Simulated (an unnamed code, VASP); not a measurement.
# TaN in two plane-wave programs

One calculation is typed for both programs; each brings its own data sets. How far apart do they land? The cell is taken from a series of runs on this material, whose earlier steps may have relaxed, scaled, displaced or heated it; both programs get it as it stands.

Calculated with the unnamed code; plane waves, with VASP 6.6.1 beside it; PBEsol.

## 1. Set-up

It takes space group I4/mmm (No. 139, tetragonal). The conventional cell has a = 3.001 Å, b = 3.001 Å, c = 4.439 Å, α = 90.00°, β = 90.00°, γ = 90.00°. Nearest to N lie 6 Ta at 2.12 to 2.22 Å. Nearest to Ta lie 6 N at 2.12 to 2.22 Å. Farther neighbours and most contacts between anions are not listed.

## 2. The unnamed code: zone-centre phonons, PBEsol, pair 1

The unnamed code runs on its PAW soft_1 files.

Second derivatives magnify differences that forces hide, and they need a tight electronic threshold.

input.yaml reads:

```yaml
crystal:
  lattice:
    - [0.0, 2.1217719129, 2.2193278516]
    - [2.1217719129, 0.0, 2.2193278516]
    - [2.1217719129, 2.1217719129, 0.0]
  atoms:
    - { symbol: "N", position: [0.0, 0.0, 0.0] }
    - { symbol: Ta, position: [0.5, 0.5, 0.5] }
kpoints:
  mp_grid: { grid: [16, 16, 16] }
hamiltonian:
  xc: pbesol
  pseudopotentials: { kind: paw, paw: { folder: soft_1 }, xc_functional: pbe }
scf:
  occupations: { method: methfessel_paxton, width: 0.2 }
output:
  eigenvalues: true
phonons:
  method: dfpt
```

Command:

```sh
> dft run input.yaml --threads 4 --pin off --max-ram 10240MiB --backend cpu --events-out ev --progress --plain --runs-dir out
```

Numbers of over 12 decimals in the logs are rounded to 6 here.

The log of the run:

```text
zone centre: on kpoints.mp_grid the ground state, and the responses unless they are solved on pairs of k-points, stand on 621 of the mesh's 4096 k-points, reduced under 8 symmetry operations, with k and −k counted as one. Each operation leaves every solved displacement unchanged or reverses it
Engine: dft, x86_64-unknown-linux-gnu
Pseudopotentials: kind: paw
Pseudopotential: N, paw, valence charge 5, recommended cutoff 420 eV (normal), soft_1/N.paw
Pseudopotential: Ta, paw, valence charge 13, recommended cutoff 420 eV (normal), soft_1/Ta.paw
Functional definition: PBEsol
  exchange = pbesol_x
  correlation = pbesol_c
Crystal: 2 atoms, lattice volume = 19.982 Å³
Basis set: ecut = 420 eV, 371 PW (Γ), exchange–correlation on 48×48×48 points (8 copies of the dense FFT grid, shifted against one another)
Bands: 13, of which v1, the nominal top of the filled ones, is band 9 counted from 1 (8 counted from 0)
Symmetry: 16 space group operations
k-points: 621 of 4096 (irreducible under 8 space group operations)
Non-local potential: N, projectors of the file, l = 0: 2, l = 1: 2, l = 2: 1
Non-local potential: Ta, projectors of the file, l = 0: 3, l = 1: 2, l = 2: 2, l = 3: 1
PAW form: soft (Blöchl's): semilocal exchange-correlation on the pseudo side does not see the compensation charge
PAW frozen core: N, regenerated for the run's functional, and the local potential with it (the file was generated under x = pbe(κ = 0.804, μ = 0.219515), c = pbe(β = 0.066725))
PAW frozen core: Ta, regenerated for the run's functional, and the local potential with it (the file was generated under x = pbe(κ = 0.804, μ = 0.219515), c = pbe(β = 0.066725))
PAW one-centre angular grid: N, 110 points (default); XC on 64 Gauss nodes
PAW one-centre angular grid: Ta, 590 points (default); XC on 64 Gauss nodes
Initial density: superposition of atomic densities (chi_scale 0.1, normalization cell, long waves kept (reshape's long-wave potential 0.00 eV rms))
Initial wavefunctions: pseudopotential atomic-orbital guess
Functional: x = pbesol(κ = 0.804, μ = 0.123457), c = pbesol(β = 0.046)
SCF iter   1: F=—  HF=-10187.991243 eV  |F-HF|=—  |Δ(HF+E_count)|=         —  Δρ=5.43e-2  dr2=5.86e-1  ethr=3.10e-3  ⟨swp⟩=5.0  Hψ=86450  notcnv=0
automatic band count: the SCF goes on with 17 bands, as 13 were too few: the levels above may hold too much charge
preconditioner: auto → none  [metal: Δε(μ)=0.017 eV  Ē_g=16.648 eV  σ=0.200 eV  W_gap=0.07  n_scr=8 (ndim 8)  ℏωp=26.3 eV  f_vac=0.000  D(μ)=0.82/eV (n_scr^D=8)  sad-step TF]
SCF iter   2: F=—  HF=-10187.947000 eV  |F-HF|=—  |Δ(HF+E_count)|=   4.42e-2  S|Δr|=    0.00e0  Δρ=3.84e-2  dr2=3.29e-1  ethr=3.10e-3  ⟨swp⟩=1.0  Hψ=15525  notcnv=0
SCF iter   3: F=—  HF=-10187.868060 eV  |F-HF|=—  |Δ(HF+E_count)|=   7.89e-2  S|Δr|=    0.00e0  Δρ=3.25e-3  dr2=5.03e-4  ethr=1.83e-3  ⟨swp⟩=2.4  Hψ=14451  notcnv=0
SCF iter   4: F=—  HF=-10187.868396 eV  |F-HF|=—  |Δ(HF+E_count)|=   3.36e-4  S|Δr|=    0.00e0  Δρ=6.18e-4  dr2=9.07e-5  ethr=2.79e-6  ⟨swp⟩=2.7  Hψ=19922  notcnv=0  defer=984
SCF iter   5: F=—  HF=-10187.868376 eV  |F-HF|=—  |Δ(HF+E_count)|=   1.96e-5  S|Δr|=    0.00e0  Δρ=6.32e-5  dr2=6.05e-7  ethr=5.04e-7  ⟨swp⟩=2.5  Hψ=12746  notcnv=0  defer=984
SCF iter   6: F=—  HF=-10187.868376 eV  |F-HF|=—  |Δ(HF+E_count)|=   4.33e-7  S|Δr|=    0.00e0  Δρ=6.24e-6  dr2=3.66e-9  ethr=3.36e-9  ⟨swp⟩=2.4  Hψ=13247  notcnv=0  defer=1101
SCF iter   7: F=—  HF=-10187.868376 eV  |F-HF|=—  |Δ(HF+E_count)|=  1.46e-10  S|Δr|=    0.00e0  Δρ=9.63e-7  dr2=7.05e-11  ethr=2.03e-11  ⟨swp⟩=2.0  Hψ=14263  notcnv=0  defer=1104
SCF iter   8: F=-10187.868376 eV  HF=-10187.868376 eV  |F-HF|=5.46e-12  |Δ(HF+E_count)|=    0.00e0  S|Δr|=    0.00e0  Δρ=9.11e-8  dr2=9.32e-13  ethr=1.00e-12  ⟨swp⟩=9.6  Hψ=47853  notcnv=0
SCF 1 converged in 8 iterations: F = -10187.868376 eV  dr2 = 9.32e-13
  greatest PAW one-centre occupation: 0.999 electrons in one spin orbital (limit 2), on the Ta atom at site 1 (counted from 0), in its partial waves of l = 0
DFPT response loops at Γ: preconditioner auto → Kerker (q_TF=auto, 2.681 Å⁻¹) (partly filled bands, converged f_vac=0.000); β = 1.00, the filter's whole step (`scf.mixing.beta` (0.50) is not read by the response loops under this deck's `scf.mixing.preconditioner`; to damp them name `kerker` or `kerker_dos`, under which they read `scf.mixing.beta`, and type it under 1.00, their step now; both keys bind the ground state too); Broyden in place of MSR1
SCF converged after 8 iterations
Stability not checked: this state was not tested for a lower state beside it, because cold or Methfessel-Paxton smearing, or corrected tetrahedra, fill the levels in a way that the test cannot read (fill_not_monotonic; see scf.lower_state_search)
Free energy (F): -10187.868376 eV
Harris-Foulkes:  -10187.868376 eV  (|F-HF|=5.46e-12)
Internal energy: -10187.868979 eV  (E = F + TS)
E sigma→0 (E₀):  -10187.868526 eV
Entropy (-TS):   0.000603 eV (0.302 meV/atom)
Fermi energy:    22.887931 eV
--- Per-component energies (eV) ---
  E_band       = -24.423085
  E_kinetic    = 529.881116
  E_local      = -529.844507  (includes V_loc(G=0)·N_el)
  E_nonlocal   = 26.876246
  E_hartree    = 193.417966
  E_xc         = -380.712043
  E_vxc        = -312.428683  (∫ρ·V_xc dr)
  E_paw        = -8305.147983  (= ΣΔE_a)
  E_vpaw       = -125.744151  (= ΣTr[D̂ρ^β])
  E_aug_tail   = 0.000959  (compensation charges beyond the density's cutoff)
  E_ewald      = -1722.582544
  E_core_change = 0.241812  (= ΣΔE_core)
  E_smearing   = 0.000603  (= −TS)
  E_closure    = -0.000000  (closes the sum)
  Σ components = -10187.868376   (vs F -10187.868376, Δ=0.00e0)
--- Band table (eV; the first three rows and the last of 621) ---
  k-point 0: bands = [... 5 lower, 18.7487, 18.9818, 18.9818, 20.2145, 20.8189, 20.8189, 22.3257, 23.2985, ... 4 higher]
  k-point 1: bands = [... 5 lower, 18.2906, 18.5023, 18.6141, 20.4813, 20.9675, 21.0126, 22.7469, 23.7413, ... 4 higher]
  k-point 2: bands = [... 5 lower, 17.2583, 17.6881, 17.8427, 20.9605, 21.3288, 21.3353, 23.7547, 24.8116, ... 4 higher]
  k-point 620: bands = [... 5 lower, 15.8289, 17.0187, 18.2919, 18.2919, 25.2061, 26.8393, 26.8393, 28.0417, ... 4 higher]
--- Phonons (Γ-DFPT): 4 representative perturbations + reference, on 621 of 4096 k-points (Σ response iterations 12) ---
  k mesh reduced under 8 symmetry operations, with k and −k counted as one. Each operation leaves every solved displacement unchanged or reverses it
  ASR residual: 3.937e-5 → 0.000e0 eV/Å²; symmetrization residual: 8.718e-7 eV/Å²
  ASR residual per site (eV/Å²): 2.85e-5 3.94e-5
  Γ frequencies (cm⁻¹): 0.00 0.00 0.00 351.24 532.08 532.08
  non-analytic LO–TO correction: not included (Born effective charges unavailable; polar crystals: no LO–TO splitting at Γ)
```

The job ended after 15 s (4 threads of Intel Xeon Platinum 8488C (Sapphire Rapids), shared host; peak memory 0.93 GiB).

(Part 1 of 3 ends here.)

[Lines on the potential files, build, host, timing and source positions are cut from VASP's logs without a mark.]

[Logs are printed without paths, hosts, clocks, repeated set-up lines and the standing remarks that a program may print on its own settings, such as how far it seeks lower states.]

[Hosts, paths, dates, database ids (printed as entryN), source tags and the programs' standing remarks are cut or masked in the printed files.]

[VASP runs that did not converge can be left out without a line of their own.]
